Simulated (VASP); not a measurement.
# B2Ru: cell size against the level of theory, part 2 of 4

Which functional gives the lattice of B2Ru as experiment finds it, and is a dearer one worth its cost? The start is a cell from a database of measured crystal structures.

VASP 6.6.1, plane waves and PAW; the level of theory is named at each step.

Still holding for the runs below: The k-mesh is coarse for a metal.

So far. Step 2 (Relaxation with LDA): It ends with a largest force of 0.004 eV/Å and a pressure of 0.04 GPa. The volume lies -2.9 % from that of the database's start, which holds the thermal and zero-point expansion of its experiment. The conventional cell has a = 2.829, b = 4.610 and c = 4.008 Å.

### 3. Relaxation with PBEsol

This step: PBEsol; plane waves and PAW (B, Ru_pv) (VASP 6.6.1).

PBEsol restores the gradient expansion of exchange and is tuned for the cells of solids.

The input, INCAR:

```
SYSTEM = B2Ru
PREC = Accurate
ENCUT = 520
EDIFF = 1E-06
NELM = 100
ISMEAR = -1
SIGMA = 0.05
LREAL = .FALSE.
ALGO = Normal
GGA = PS
NBANDS = 26
LASPH = .TRUE.
LORBIT = 11
LWAVE = .FALSE.
LCHARG = .FALSE.
KPAR = 4
IBRION = 2
NSW = 60
ISIF = 3
EDIFFG = -0.01
```

The input, POSCAR:

```
B2Ru
1.0
    2.8650000000      0.0000000000      0.0000000000
    0.0000000000      4.6450000000      0.0000000000
    0.0000000000      0.0000000000      4.0450000000
B Ru
4 2
Direct
    0.0000000000      0.8090000000      0.3610000000
    0.0000000000      0.1910000000      0.3610000000
    0.5000000000      0.3090000000      0.6390000000
    0.5000000000      0.6910000000      0.6390000000
    0.0000000000      0.0000000000      0.8492000000
    0.5000000000      0.5000000000      0.1508000000
```

The input, KPOINTS:

```
Automatic mesh
0
Gamma
7 4 5
0 0 0
```

The projector-augmented-wave data sets are B and Ru_pv (PBE family, release 64).

Command:

```sh
> mpirun -np 4 vasp_std
```

The log of the run:

```text
[banner, memory and clock lines left out]
running    4 mpi-ranks, on    1 nodes
 distrk:  each k-point on    1 cores,    4 groups
 distr:  one band on    1 cores,    1 groups

 POSCAR found type information on POSCAR B Ru
 POSCAR found :  2 types and       6 ions
 [... a notice as in an earlier step ...]

 LDA part: xc-table for (Slater+PW92), standard interpolation
 POSCAR, INCAR and KPOINTS ok, starting setup
 FFT: planning ... GRIDC
 FFT: planning ... GRID_SOFT
 FFT: planning ... GRID
 WAVECAR not read
 entering main loop
       N       E                     dE             d eps       ncg     rms          rms(c)
DAV:   1     0.340479493370E+03    0.34048E+03   -0.22339E+04  1872   0.158E+03
DAV:   2    -0.406963125305E+02   -0.38118E+03   -0.37306E+03  1938   0.445E+02
DAV:   3    -0.565039426498E+02   -0.15808E+02   -0.15570E+02  2266   0.833E+01
DAV:   4    -0.567392395507E+02   -0.23530E+00   -0.23466E+00  2248   0.954E+00
DAV:   5    -0.567424819710E+02   -0.32424E-02   -0.32411E-02  2316   0.113E+00    0.372E+01
DAV:   6    -0.521764647049E+02    0.45660E+01   -0.50982E+01  2058   0.539E+01    0.934E+00
DAV:   7    -0.504926745960E+02    0.16838E+01   -0.14108E+01  2014   0.288E+01    0.695E+00
DAV:   8    -0.503863584640E+02    0.10632E+00   -0.47575E-01  2106   0.514E+00    0.186E+00
DAV:   9    -0.503807383826E+02    0.56201E-02   -0.32060E-02  2160   0.112E+00    0.246E-01
DAV:  10    -0.503800034836E+02    0.73490E-03   -0.43574E-03  2172   0.505E-01    0.810E-02
DAV:  11    -0.503799885312E+02    0.14952E-04   -0.29467E-04  2080   0.131E-01    0.195E-02
DAV:  12    -0.503799896441E+02   -0.11130E-05   -0.15186E-05  2360   0.292E-02    0.110E-02
DAV:  13    -0.503799879590E+02    0.16851E-05   -0.57384E-06  1924   0.179E-02    0.136E-03
DAV:  14    -0.503799879531E+02    0.58844E-08   -0.29448E-07  1018   0.415E-03
   1 F= -.50379988E+02 E0= -.50375478E+02  d E =-.503800E+02
 curvature:   0.00 expect dE= 0.000E+00 dE for cont linesearch  0.000E+00
 trial: gam= 0.00000 g(F)=  0.546E-01 g(S)=  0.665E-01 ort = 0.000E+00 (trialstep = 0.100E+01)
 search vector abs. value=  0.121E+00
 bond charge predicted
       N       E                     dE             d eps       ncg     rms          rms(c)
DAV:   1    -0.512634123878E+02   -0.88342E+00   -0.22281E+01  1938   0.501E+01    0.110E+01
DAV:   2    -0.505952616378E+02    0.66815E+00   -0.60929E+00  1948   0.218E+01    0.405E+00
DAV:   3    -0.503881493814E+02    0.20711E+00   -0.88533E-01  1948   0.747E+00    0.898E-01
DAV:   4    -0.503749086439E+02    0.13241E-01   -0.87175E-02  2008   0.218E+00    0.550E-01
DAV:   5    -0.503759387654E+02   -0.10301E-02   -0.35344E-03  2416   0.382E-01    0.293E-01
DAV:   6    -0.503761338212E+02   -0.19506E-03   -0.88949E-04  2008   0.179E-01    0.633E-02
DAV:   7    -0.503761623950E+02   -0.28574E-04   -0.73862E-05  2364   0.540E-02    0.195E-02
DAV:   8    -0.503761608903E+02    0.15046E-05   -0.44613E-06  1864   0.137E-02    0.824E-03
DAV:   9    -0.503761600577E+02    0.83267E-06   -0.75369E-07   990   0.791E-03
   2 F= -.50376160E+02 E0= -.50373105E+02  d E =0.382790E-02
[...]
3 F= -.50410197E+02 E0= -.50406381E+02  d E =-.302093E-01
[...]
4 F= -.50412939E+02 E0= -.50409788E+02  d E =-.274151E-02
[...]
5 F= -.50414419E+02 E0= -.50411045E+02  d E =-.422135E-02
[...]
6 F= -.50415240E+02 E0= -.50411871E+02  d E =-.821828E-03
[...]
7 F= -.50415445E+02 E0= -.50412025E+02  d E =-.102587E-02
[...]
8 F= -.50415470E+02 E0= -.50412066E+02  d E =-.105168E-02
 curvature:  -0.89 expect dE=-0.197E-03 dE for cont linesearch -0.716E-06
 trial: gam= 0.19949 g(F)=  0.246E-04 g(S)=  0.196E-03 ort =-0.347E-04 (trialstep = 0.986E+00)
 search vector abs. value=  0.266E-03
 bond charge predicted
       N       E                     dE             d eps       ncg     rms          rms(c)
DAV:   1    -0.504160729044E+02   -0.60261E-03   -0.23797E-02  1890   0.116E+00    0.179E-01
DAV:   2    -0.504156870325E+02    0.38587E-03   -0.17382E-03  1964   0.348E-01    0.822E-02
DAV:   3    -0.504155811571E+02    0.10588E-03   -0.31897E-04  2156   0.138E-01    0.392E-02
DAV:   4    -0.504155513929E+02    0.29764E-04   -0.12235E-04  2270   0.704E-02    0.127E-02
DAV:   5    -0.504155515758E+02   -0.18284E-06   -0.40871E-06  1748   0.153E-02
   9 F= -.50415552E+02 E0= -.50412144E+02  d E =-.812553E-04
 trial-energy change:   -0.000081  1 .order   -0.000084   -0.000211    0.000043
 step:   0.8186(harm=  0.8186)  dis= 0.00050  next Energy=   -50.415558 (dE=-0.875E-04)
 reached required accuracy - stopping structural energy minimisation
```

Run time: 29 s. Hardware: 4 MPI ranks of Intel Xeon 6975P-C (Granite Rapids), shared host; peak memory 0.78 GiB; 1.8 min of CPU time.

From OUTCAR (step 3):

```text
 Found     36 irreducible k-points:

   NELECT =      40.0000    total number of electrons

 E-fermi :  10.6562

 k-point     1 :       0.0000    0.0000    0.0000
  band No.  band energies     occupation
    ...
     16       7.4370      2.00000
     17       7.6192      2.00000
     18       8.5027      2.00000
     19       8.9067      2.00000
     20       9.5180      2.00000
     21      10.7520      0.25683
     22      12.5459      0.00000
     23      14.7711      0.00000
     24      14.9560      0.00000
     25      15.0851      0.00000
    ...

 k-point     2 :       0.1429    0.0000    0.0000
  band No.  band energies     occupation
    ...
     16       6.7804      2.00000
     17       7.2796      2.00000
     18       8.3678      2.00000
     19       8.9155      2.00000
     20      10.0623      1.99999
     21      10.9676      0.00394
     22      12.4657      0.00000
     23      14.2495      0.00000
     24      14.6913      0.00000
     25      15.4422      0.00000
    ...

  Total       -0.0351151     -0.0208708     -0.0520308      0.0000000      0.0000000      0.0000000
  in kB       -1.0599438     -0.6299812     -1.5705443      0.0000000      0.0000000      0.0000000
  external PRESSURE =      -1.0868231 kB  Pullay stress =       0.0000000 kB

  energy-cutoff  :      520.00
  volume of cell :       53.08
      direct lattice vectors                 reciprocal lattice vectors
     2.845808838  0.000000000  0.000000000     0.351393947  0.000000000  0.000000000
     0.000000000  4.632176781  0.000000000     0.000000000  0.215881225  0.000000000
     0.000000000  0.000000000  4.026523316     0.000000000  0.000000000  0.248353212

 POSITION                                       TOTAL-FORCE (eV/Angst)
 -----------------------------------------------------------------------------------
      0.00000      3.72498      1.45889         0.000000      0.002995      0.001404
      0.00000      0.90719      1.45889         0.000000     -0.002995      0.001404
      1.42290      1.40890      2.56763         0.000000      0.002995     -0.001404
      1.42290      3.22328      2.56763         0.000000     -0.002995     -0.001404
      0.00000      0.00000      3.41666         0.000000      0.000000     -0.007014
      1.42290      2.31609      0.60986         0.000000      0.000000      0.007014
 -----------------------------------------------------------------------------------
    total drift:                                0.000000      0.000000      0.000000

  FREE ENERGIE OF THE ION-ELECTRON SYSTEM (eV)
  ---------------------------------------------------
  free  energy   TOTEN  =       -50.4155515758 eV

  energy  without entropy=      -50.4087357885  energy(sigma->0) =      -50.41214368

 total charge
# of ion       s       p       d       tot
------------------------------------------
    1        0.684   1.210   0.000   1.894
    2        0.684   1.210   0.000   1.894
    3        0.684   1.210   0.000   1.894
    4        0.684   1.210   0.000   1.894
    5        0.381   6.413   6.140  12.935
    6        0.381   6.413   6.140  12.935
--------------------------------------------------
tot          3.500  17.666  12.281  33.447

[... 9 parts as in an earlier step ...]

[... 5 further parts left out ...]
```

CONTCAR:

```
B2Ru
   1.00000000000000
     2.8458088375538786    0.0000000000000000    0.0000000000000000
     0.0000000000000000    4.6321767809544685    0.0000000000000000
     0.0000000000000000    0.0000000000000000    4.0265233159417013
  B               Ru
     4     2
Direct
     0.0000000000000000    0.8041541791759028    0.3623198293643070
     0.0000000000000000    0.1958458208240973    0.3623198293643070
     0.5000000000000000    0.3041541791759027    0.6376801706356930
     0.5000000000000000    0.6958458208240972    0.6376801706356930
     0.0000000000000000    0.0000000000000000    0.8485381282041821
     0.5000000000000000    0.5000000000000000    0.1514618717958179
```

The PAW data sets were made with PBE, which is usual practice but a small mismatch for other functionals.

The steps of the relaxation:

```csv
step,energy less that of the first step (eV),largest force (eV/Å),pressure (GPa),volume (Å³)
1,0.0000,0.4781,-4.53,53.83
2,0.0038,0.6454,8.18,51.88
3,-0.0302,0.1893,1.36,52.87
4,-0.0330,0.0591,-0.88,53.17
5,-0.0344,0.0364,-0.07,53.05
6,-0.0353,0.0202,-0.04,53.05
7,-0.0355,0.0158,0.03,53.05
8,-0.0355,0.0098,0.06,53.05
9,-0.0356,0.0070,-0.11,53.08
```

```csv
"conventional cell, symmetrised",before,after,change
a (Å),2.865,2.846,-0.7 %
b (Å),4.645,4.632,-0.3 %
c (Å),4.045,4.027,-0.5 %
volume (Å³/atom),8.97,8.85,-1.4 %
```

The atoms that moved most (Å, as changes of fractional coordinates times the final cell):

```csv
atom,dx,dy,dz,length
B4,0.000,0.022,-0.005,0.023
B3,0.000,-0.022,-0.005,0.023
B2,0.000,0.022,0.005,0.023
B1,0.000,-0.022,0.005,0.023
```

Final coordinates:

```
B Ru
1.0
     2.84581    0.00000    0.00000
     0.00000    4.63218    0.00000
     0.00000    0.00000    4.02652
B Ru
4 2
Cartesian
  0.0000 3.7250 1.4589
  0.0000 0.9072 1.4589
  1.4229 1.4089 2.5676
  1.4229 3.2233 2.5676
  0.0000 0.0000 3.4167
  1.4229 2.3161 0.6099
```

Numbers from this step:

```
free energy (TOTEN)             : -50.4156 eV
energy at zero smearing         : -50.4121 eV
Fermi energy                    : 10.66 eV
pressure                        : -0.1087 GPa
SCF cycles over all ionic steps : 65
```

It ends at 8.846 Å³/atom, -1.4 % from the start, with -0.11 GPa left. The conventional cell has a = 2.846, b = 4.632 and c = 4.027 Å.

### 4. Relaxation with r2SCAN

This step: r2SCAN; plane waves and PAW (B, Ru_pv) (VASP 6.6.1).

r2SCAN adds the kinetic-energy density, costs more than a GGA and is run with LASPH.

Edit INCAR of step 3 so:

```diff
@@ -9,5 +9,5 @@
 ALGO = Normal
-GGA = PS
+METAGGA = R2SCAN
+LASPH = .TRUE.
 NBANDS = 26
-LASPH = .TRUE.
 LORBIT = 11
```

POSCAR is that of step 3.

KPOINTS is that of step 3.

Command:

```sh
> mpirun -np 4 vasp_std
```

The log of the run:

```text
[banner, memory and clock lines left out]
running    4 mpi-ranks, on    1 nodes
[...]
[... a notice as in an earlier step ...]

 LDA part: xc-table for (None), standard interpolation
 POSCAR, INCAR and KPOINTS ok, starting setup
[...]
entering main loop
       N       E                     dE             d eps       ncg     rms          rms(c)
DAV:   1     0.313226587793E+03    0.31323E+03   -0.22979E+04  1872   0.163E+03
DAV:   2    -0.819727950749E+02   -0.39520E+03   -0.38690E+03  1936   0.459E+02
DAV:   3    -0.980808215963E+02   -0.16108E+02   -0.15874E+02  2264   0.861E+01
DAV:   4    -0.983205058785E+02   -0.23968E+00   -0.23909E+00  2264   0.980E+00
[...]
DAV:  11    -0.820576183646E+02    0.53970E-04   -0.89849E-04  2152   0.268E-01    0.350E-02
DAV:  12    -0.820576252855E+02   -0.69210E-05   -0.51279E-05  2576   0.531E-02    0.104E-02
DAV:  13    -0.820576262307E+02   -0.94514E-06   -0.56663E-06  2010   0.161E-02
   1 F= -.82057626E+02 E0= -.82053396E+02  d E =-.820576E+02
[... from here on, the cycles between the ionic steps are left out ...]
   2 F= -.82074144E+02 E0= -.82071011E+02  d E =-.165175E-01
   3 F= -.82080468E+02 E0= -.82076915E+02  d E =-.228422E-01
   4 F= -.82081388E+02 E0= -.82078132E+02  d E =-.919263E-03
   5 F= -.82082076E+02 E0= -.82078712E+02  d E =-.160767E-02
   6 F= -.82083137E+02 E0= -.82079812E+02  d E =-.106142E-02
   7 F= -.82083227E+02 E0= -.82079896E+02  d E =-.115074E-02
   8 F= -.82083281E+02 E0= -.82079903E+02  d E =-.541057E-04
 trial-energy change:   -0.000054  1 .order   -0.000056   -0.000127    0.000015
 step:   0.8248(harm=  0.8248)  dis= 0.00068  next Energy=   -82.083284 (dE=-0.570E-04)
 reached required accuracy - stopping structural energy minimisation
```

It took 85 s on 4 MPI ranks; peak memory 0.82 GiB; 5.6 min of CPU time.

Parts of OUTCAR (step 4):

```text
  Total       -0.0334242     -0.0334215     -0.0081389      0.0000000      0.0000000      0.0000000
  in kB       -0.9938824     -0.9938019     -0.2420141      0.0000000      0.0000000      0.0000000
  external PRESSURE =      -0.7432328 kB  Pullay stress =       0.0000000 kB

 POSITION                                       TOTAL-FORCE (eV/Angst)
 -----------------------------------------------------------------------------------
      0.00000      3.74156      1.46512        -0.000000     -0.001790      0.003027
      0.00000      0.91013      1.46512        -0.000000      0.001790      0.003027
      1.43295      1.41571      2.57657         0.000000     -0.001790     -0.003027
      1.43295      3.23598      2.57657         0.000000      0.001790     -0.003027
      0.00000      0.00000      3.42104         0.000000      0.000000      0.002823
      1.43295      2.32585      0.62065         0.000000      0.000000     -0.002823
 -----------------------------------------------------------------------------------
    total drift:                                0.000000      0.000000      0.000000

  FREE ENERGIE OF THE ION-ELECTRON SYSTEM (eV)
  ---------------------------------------------------
  free  energy   TOTEN  =       -82.0832808991 eV

  energy  without entropy=      -82.0765250944  energy(sigma->0) =      -82.07990300

[... 2 parts as in an earlier step ...]

[... 2 further parts left out ...]
[key lines of the parts left out:]
E-fermi :  10.4883
```

Step by step:

```csv
step,energy less that of the first step (eV),largest force (eV/Å),pressure (GPa),volume (Å³)
1,0.0000,0.4893,-0.41,53.83
2,-0.0165,0.4377,1.80,53.65
3,-0.0228,0.1165,0.92,53.71
4,-0.0238,0.0444,-1.35,54.07
5,-0.0245,0.0382,-0.46,53.93
6,-0.0255,0.0147,-0.04,53.87
7,-0.0256,0.0178,0.11,53.84
8,-0.0257,0.0035,-0.07,53.88
```

```csv
"conventional cell, symmetrised",before,after,change
a (Å),2.865,2.866,+0.0 %
b (Å),4.645,4.652,+0.1 %
c (Å),4.045,4.042,-0.1 %
volume (Å³/atom),8.97,8.98,+0.1 %
```

The atoms that moved most (Å, as changes of fractional coordinates times the final cell):

```csv
atom,dx,dy,dz,length
B1,0.000,-0.022,0.006,0.022
B4,0.000,0.022,-0.006,0.022
B2,0.000,0.022,0.006,0.022
B3,0.000,-0.022,-0.006,0.022
Ru6,0.000,0.000,0.011,0.011
Ru5,0.000,0.000,-0.011,0.011
```

The relaxed structure:

```xyz
6
Lattice="2.8659 0.0000 0.0000 0.0000 4.6517 0.0000 0.0000 0.0000 4.0417" Properties=species:S:1:pos:R:3 pbc="T T T"
B     0.0000    3.7416    1.4651
B     0.0000    0.9101    1.4651
B     1.4330    1.4157    2.5766
B     1.4330    3.2360    2.5766
Ru    0.0000    0.0000    3.4210
Ru    1.4330    2.3258    0.6206
```

It ends at 8.980 Å³/atom, +0.1 % from the start, with -0.07 GPa left. The conventional cell has a = 2.866, b = 4.652 and c = 4.042 Å.

(Part 2 of 4 ends here.)

[Lines on the potential files, build, host, timing and source positions are cut from VASP's logs without a mark.]

[Logs are printed without paths, hosts, clocks, repeated set-up lines and the standing remarks that a program may print on its own settings, such as how far it seeks lower states.]

[Hosts, paths, dates, database ids (printed as entryN), source tags and the programs' standing remarks are cut or masked in the printed files.]

[A measured line is paired with the nearest computed mode of its activity, which favours agreement.]

[In band tables of VASP the shares of atoms and orbitals are scaled to a sum of 1 inside the atoms' spheres.]
